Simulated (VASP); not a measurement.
# O (Pmma) in VASP: single point with PBE

Aim: the single point of O with PBE.

Program: VASP 6.6.1. These are calculated values, not measurements. Logs are shortened: lines on timing, memory, paths and dates and some standing lists are left out, and cuts for length are marked.

### 1 The cell of the first run

It takes space group Pmma (No. 51, orthorhombic). Conventional cell: a = 6.606 Å, b = 2.260 Å, c = 3.195 Å, α = 90.00°, β = 90.00°, γ = 90.00°. O (site symmetry mm2) has 6 O at 2.25 to 2.34 Å within 3.0 Å. Within 3.0 Å of O (site symmetry 2/m) lie 6 O at 2.25 to 2.34 Å.

### 2 Single point, PBE (Te replaced by O, lengths x 0.687, strained)

INCAR

```
PREC = Accurate
ENCUT = 520
EDIFF = 1E-7
ISMEAR = 0
SIGMA = 0.1
LREAL = False
LASPH = True
NELM = 100
ALGO = Normal
ISIF = 2
LWAVE = False
LCHARG = True
GGA = PE
LELF = True
LVHAR = True
NBANDS = 20
```

KPOINTS

```
Automatic mesh
0
Gamma
  6 18 14
```

POSCAR

```
O
1.0
    6.6060431752      0.0000000000      0.0000000000
    0.0000000000      2.2599896049      0.0000000000
    0.0000000000      0.0000000000      3.1952152607
O
4
Direct
    0.7500000000      0.5000000000      0.5206231000
    0.2500000000      0.5000000000      0.4793769000
    0.0000000000      0.5000000000      0.0000000000
    0.5000000000      0.5000000000      0.0000000000
```

Potentials or basis: VASP PAW PBE potentials, release 64 (O).

Started as:

```
$ cat potpaw_PBE.64/O/POTCAR > POTCAR
$ mpirun -np 1 vasp_std > vasp.out
```

OUTCAR:

```text
PREC = Accurate
   ENCUT = 520
   EDIFF = 1E-7
   ISMEAR = 0
   LREAL = False
   LASPH = True
   NELM = 100
   ISIF = 2
   GGA = PE

 ion  position               nearest neighbor table
   1  0.750  0.500  0.521-
   2  0.250  0.500  0.479-
   3  0.000  0.500  0.000-
   4  0.500  0.500  0.000-

  LATTYP: Found a simple orthorhombic cell.
 ALAT       =     2.2599896049
 B/A-ratio  =     1.4138185653
 C/A-ratio  =     2.9230413985

  Lattice vectors:

 A1 = (   0.0000000000,   2.2599896049,   0.0000000000)
 A2 = (   0.0000000000,   0.0000000000,   3.1952152607)
 A3 = (   6.6060431752,   0.0000000000,   0.0000000000)

Analysis of symmetry for initial positions (statically):
=====================================================================
 Subroutine PRICEL returns:
 Original cell was already a primitive cell.

 Routine SETGRP: Setting up the symmetry group for a
 simple orthorhombic supercell.

 Subroutine GETGRP returns: Found  8 space group operations
 (whereof  4 operations were pure point group operations)
 out of a pool of  8 trial point group operations.

The static configuration has the point symmetry C_2h.
 The point group associated with its full space group is D_2h.

Analysis of symmetry for dynamics (positions and initial velocities):
=====================================================================
 Subroutine PRICEL returns:
 Original cell was already a primitive cell.

 Routine SETGRP: Setting up the symmetry group for a
 simple orthorhombic supercell.

 Subroutine GETGRP returns: Found  8 space group operations
 (whereof  4 operations were pure point group operations)
 out of a pool of  8 trial point group operations.

The dynamic configuration has the point symmetry C_2h.
 The point group associated with its full space group is D_2h.

 Subroutine INISYM returns: Found  8 space group operations
 (whereof  4 operations are pure point group operations),
 and found     1 'primitive' translations

----------------------------------------------------------------------------------------

                                     Primitive cell

  volume of cell :      47.7033

  direct lattice vectors                    reciprocal lattice vectors
     6.606043175  0.000000000  0.000000000     0.151376546  0.000000000  0.000000000
     0.000000000  2.259989605  0.000000000     0.000000000  0.442479911  0.000000000
     0.000000000  0.000000000  3.195215261     0.000000000  0.000000000  0.312967959

  length of vectors
     6.606043175  2.259989605  3.195215261     0.151376546  0.442479911  0.312967959

  position of ions in fractional coordinates (direct lattice)
     0.750000000  0.500000000  0.520623100
     0.250000000  0.500000000  0.479376900
     0.000000000  0.500000000  0.000000000
     0.500000000  0.500000000  0.000000000

  ion indices of the primitive-cell ions
   primitive index   ion index
                 1           1
                 2           2
                 3           3
                 4           4

----------------------------------------------------------------------------------------

 KPOINTS: Automatic mesh

Automatic generation of k-mesh.
 Grid dimensions read from file:
 generate k-points for:    6   18   14

 Generating k-lattice:

  Cartesian coordinates                     Fractional coordinates (reciprocal lattice)
     0.025229424  0.000000000  0.000000000     0.166666667  0.000000000  0.000000000
     0.000000000  0.024582217  0.000000000     0.000000000  0.055555556  0.000000000
     0.000000000  0.000000000  0.022354854     0.000000000  0.000000000  0.071428571

  Length of vectors
     0.025229424  0.024582217  0.022354854

  Shift w.r.t. Gamma in fractional coordinates (k-lattice)
     0.000000000  0.000000000  0.000000000

 Subroutine IBZKPT returns following result:
 ===========================================

 Found    320 irreducible k-points:

 Following reciprocal coordinates:
            Coordinates               Weight
  0.000000  0.000000  0.000000      1.000000
  0.166667  0.000000  0.000000      2.000000
  0.333333  0.000000  0.000000      2.000000
  0.500000  0.000000  0.000000      1.000000
  0.000000  0.055556  0.000000      2.000000
  0.166667  0.055556  0.000000      4.000000
[... 16 lines left out ...]
  0.333333  0.277778  0.000000      4.000000
  0.500000  0.277778  0.000000      2.000000
 [... further k-points ...]
   k-points           NKPTS =    320   k-points in BZ     NKDIM =    320   number of bands    NBANDS=     20
   number of dos      NEDOS =    301   number of ions     NIONS =      4
   total plane-waves  NPLWV =  21600
   dimension x,y,z NGX =    50 NGY =   18 NGZ =   24
   dimension x,y,z NGXF=   100 NGYF=   36 NGZF=   48
   ions per type =               4
   NGX,Y,Z   is equivalent  to a cutoff of  12.58, 13.24, 12.49 a.u.
   NGXF,Y,Z  is equivalent  to a cutoff of  25.17, 26.48, 24.97 a.u.
 SYSTEM =  unknown system
   PREC   = accura    normal or accurate (medium, high low for compatibility)
   ISTART =      0    job   : 0-new  1-cont  2-samecut
   ICHARG =      2    charge: 1-file 2-atom 10-const
   ISPIN  =      1    spin polarized calculation?
   LNONCOLLINEAR =      F non collinear calculations
   LSORBIT =      F    spin-orbit coupling
   LASPH  =      T    aspherical Exc in radial PAW
   ENCUT  =  520.0 eV  38.22 Ry    6.18 a.u.  12.28  4.20  5.94*2*pi/ulx,y,z
   NELM   =    100;   NELMIN=  2; NELMDL= -5     # of ELM steps
   EDIFF  = 0.1E-06   stopping-criterion for ELM
   LREAL  =      F    real-space projection
   EDIFFG = 0.1E-05   stopping-criterion for IOM
   NSW    =      0    number of steps for IOM
   IBRION =     -1    ionic relax: 0-MD 1-quasi-New 2-CG
   NFREE  =      0    steps in history (QN), initial steepest desc. (CG)
   ISIF   =      2    stress and relaxation
   ISYM   =      2    0-nonsym 1-usesym 2-fastsym
   POTIM  = 0.5000    time-step for ionic-motion
   TEBEG  =    0.0;   TEEND  =   0.0 temperature during run
   PSTRESS=    0.0 pullay stress
   NELECT =      24.0000    total number of electrons
   NUPDOWN=      -1.0000    fix difference up-down
   EMIN   =  10.00;   EMAX   =-10.00  energy-range for DOS
   EFERMI =   0.00;   METHOD = LEGACY
   ISMEAR =     0;   SIGMA  =   0.10  broadening in eV -4-tet -1-fermi 0-gaus
   EFERMI_NEDOS =   21; number of points for ismear=-14 and -15
   IALGO  =     38    algorithm
   IMIX   =      4    mixing-type and parameters
     AMIX     =   0.40;   BMIX     =  1.00
     AMIX_MAG =   1.60;   BMIX_MAG =  1.00
  volume/ion in A,a.u.               =      11.93        80.48
  Fermi-wavevector in a.u.,A,eV,Ry     =   1.302055  2.460527 23.066591  1.695347
  Thomas-Fermi vector in A             =   2.433148
   LORBIT       =      0    0 simple, 1 ext, 2 COOP (PROOUT), +10 PAW based schemes
   GGA     = PE    functional components
   LHFCALC =     F    Hartree Fock is set to
   AEXX    =    0.0000 exact exchange contribution
   IVDW    =     0    specifies the selected vdW correction
   LEPSILON=     F    determine dielectric tensor
   LRPA    =     F    only Hartree local field effects (RPA)
 non-spin polarized calculation
 Gauss-broadening in eV      SIGMA  =   0.10
  energy-cutoff  :      520.00
  volume of cell :       47.70
 maximum number of plane-waves:      1304
 NGX is ok and might be reduce to    50
   NGX = 25   NGY =  9   NGZ = 11

 number of electron      23.9999985 magnetization

 Free energy of the ion-electron system (eV)
  ---------------------------------------------------
  ext. energy  EPLUGINS =         0.00000000
  ---------------------------------------------------
  free energy    TOTEN  =       -10.56119724 eV

  energy without entropy =      -10.54204423  energy(sigma->0) =      -10.55162073

 E-fermi :  -1.8667     XC(G=0):  -9.7212

 val. band max:       -1.8672372839   @ k =   0.3333   0.4444   0.2143
 cond. band min:      -1.8634368457   @ k =   0.5000   0.2778   0.3571
 fundamental gap:      0.0038004382
 Fermi energy:        -1.8667205726

 k-point     1 :       0.0000    0.0000    0.0000
  band No.  band energies     occupation
      1     -20.3583      2.00000
      2     -19.0098      2.00000
      3     -19.0079      2.00000
      4     -17.4470      2.00000
      5      -5.1553      2.00000
      6      -4.8557      2.00000
[... 12 lines left out ...]
     19      13.2116      0.00000
     20      13.2319      0.00000

 k-point     2 :       0.1667    0.0000    0.0000
  band No.  band energies     occupation
      1     -20.3155      2.00000
      2     -19.3763      2.00000
      3     -18.6274      2.00000
      4     -17.5044      2.00000
      5      -5.1198      2.00000
      6      -4.8174      2.00000
[... 12 lines left out ...]
     19      12.6690      0.00000
     20      13.5270      0.00000

 k-point     3 :       0.3333    0.0000    0.0000
  band No.  band energies     occupation
      1     -20.1880      2.00000
      2     -19.7066      2.00000
      3     -18.2582      2.00000
      4     -17.6709      2.00000
      5      -5.0131      2.00000
      6      -4.7446      2.00000
[... 12 lines left out ...]
     19      12.6979      0.00000
     20      13.4822      0.00000

 k-point     4 :       0.5000    0.0000    0.0000
  band No.  band energies     occupation
      1     -19.9821      2.00000
      2     -19.9821      2.00000
      3     -17.9300      2.00000
      4     -17.9300      2.00000
      5      -4.8458      2.00000
      6      -4.8458      2.00000
[... 12 lines left out ...]
     19      13.1402      0.00000
     20      13.1402      0.00000

 k-point     5 :       0.0000    0.0556    0.0000
  band No.  band energies     occupation
      1     -20.3165      2.00000
      2     -18.9715      2.00000
      3     -18.9695      2.00000
      4     -17.4137      2.00000
      5      -5.1237      2.00000
      6      -4.8254      2.00000
[... 12 lines left out ...]
     19      13.2597      0.00000
     20      13.2796      0.00000
[... 353 lines left out ...]
      6      -4.4035      2.00000
[... 12 lines left out ...]
     19      14.0691      0.00000
     20      14.3995      0.00000

 k-point    22 :       0.1667    0.2778    0.0000
  band No.  band energies     occupation
      1     -19.4076      2.00000
      2     -18.5295      2.00000
      3     -17.8330      2.00000
      4     -16.7944      2.00000
      5      -4.4677      2.00000
      6      -4.3717      2.00000
[... 12 lines left out ...]
     19      14.2941      0.00000
     20      14.4408      0.00000

 k-point    23 :       0.3333    0.2778    0.0000
  band No.  band energies     occupation
      1     -19.2881      2.00000
      2     -18.8377      2.00000
      3     -17.4907      2.00000
      4     -16.9477      2.00000
      5      -4.3623      2.00000
      6      -4.2786      2.00000
[... 12 lines left out ...]
     19      14.4677      0.00000
     20      14.5215      0.00000

 k-point    24 :       0.5000    0.2778    0.0000
  band No.  band energies     occupation
      1     -19.0950      2.00000
      2     -19.0950      2.00000
      3     -17.1870      2.00000
      4     -17.1870      2.00000
      5      -4.2052      2.00000
      6      -4.2052      2.00000
[... 12 lines left out ...]
     19      14.5489      0.00000
     20      14.5489      0.00000

 [... further k-points ...]
[... 5 lines left out ...]
  --------------------------------------------------------------------------------------
  -------------------------------------------------------------------------------------
  Total       -8.2919607     -8.4024890     -7.2808579      0.0000000      0.0000000     -0.0000000
  in kB     -278.4965659   -282.2088081   -244.5373285      0.0000000      0.0000000     -0.0000000
  external PRESSURE =    -268.4142342 kB  Pullay stress =       0.0000000 kB

 VOLUME and BASIS-vectors are now :
 -----------------------------------------------------------------------------
  energy-cutoff  :      520.00
  volume of cell :       47.70
      direct lattice vectors                 reciprocal lattice vectors
     6.606043175  0.000000000  0.000000000     0.151376546  0.000000000  0.000000000
     0.000000000  2.259989605  0.000000000     0.000000000  0.442479911  0.000000000
     0.000000000  0.000000000  3.195215261     0.000000000  0.000000000  0.312967959

 POSITION                                       TOTAL-FORCE (eV/Angst)
 -----------------------------------------------------------------------------------
      4.95453      1.12999      1.66350        -0.000000      0.000000      0.472559
      1.65151      1.12999      1.53171         0.000000      0.000000     -0.472559
      0.00000      1.12999      0.00000        -0.000000      0.000000      0.000000
      3.30302      1.12999      0.00000        -0.000000      0.000000      0.000000
 -----------------------------------------------------------------------------------
    total drift:                                0.000000     -0.000000     -0.000000

  FREE ENERGIE OF THE ION-ELECTRON SYSTEM (eV)
  ---------------------------------------------------
  free  energy   TOTEN  =       -10.5611972359 eV

  energy  without entropy=      -10.5420442334  energy(sigma->0) =      -10.55162073
```

Run time: 1.9 min. Hardware: 1 thread of Intel Xeon Platinum 8488C (Sapphire Rapids), shared host; peak memory 0.31 GiB.

Results:

```yaml
Free_energy: -10.5612 eV
Pressure: -26.8 GPa
Largest_force: 0.473 eV/Å
Band_gap_on_the_k_mesh: zero (bands 12 and 13 overlap by 2.11 eV)
```

Forces on the atoms (eV/Å):
```
O    0.000  0.000  0.473
O    0.000  0.000 -0.473
O    0.000  0.000  0.000
O    0.000  0.000  0.000
```

Levels at points of the mesh, in eV from the Fermi level:
| k point | band 10 | band 11 | band 12 | band 13 | band 14 | band 15 |
| --- | --- | --- | --- | --- | --- | --- |
| (0.00, 0.00, 0.00) | -1.37 | 0.57 | 0.68 | 0.81 | 1.27 | 1.27 |
| (0.50, 0.00, 0.00) | -0.30 | 0.04 | 0.04 | 0.95 | 0.95 | 1.58 |
| (0.00, 0.50, 0.00) | -1.87 | -0.70 | -0.69 | -0.49 | -0.47 | 1.14 |
| (0.50, 0.50, 0.00) | -1.82 | -1.38 | -1.38 | 0.47 | 0.47 | 0.74 |
| (0.00, 0.00, 0.50) | -1.50 | 1.12 | 1.13 | 1.22 | 1.28 | 1.30 |
| (0.50, 0.00, 0.50) | 0.22 | 0.40 | 0.40 | 1.24 | 1.24 | 1.33 |
| (0.00, 0.50, 0.50) | -3.01 | -0.76 | -0.76 | -0.58 | -0.57 | 1.60 |
| (0.50, 0.50, 0.50) | -2.42 | -2.22 | -2.22 | 0.86 | 0.86 | 1.03 |

Caveat: the cell differs from its parent crystal (Te replaced by O, lengths x 0.687, strained); the cell stands under tension.
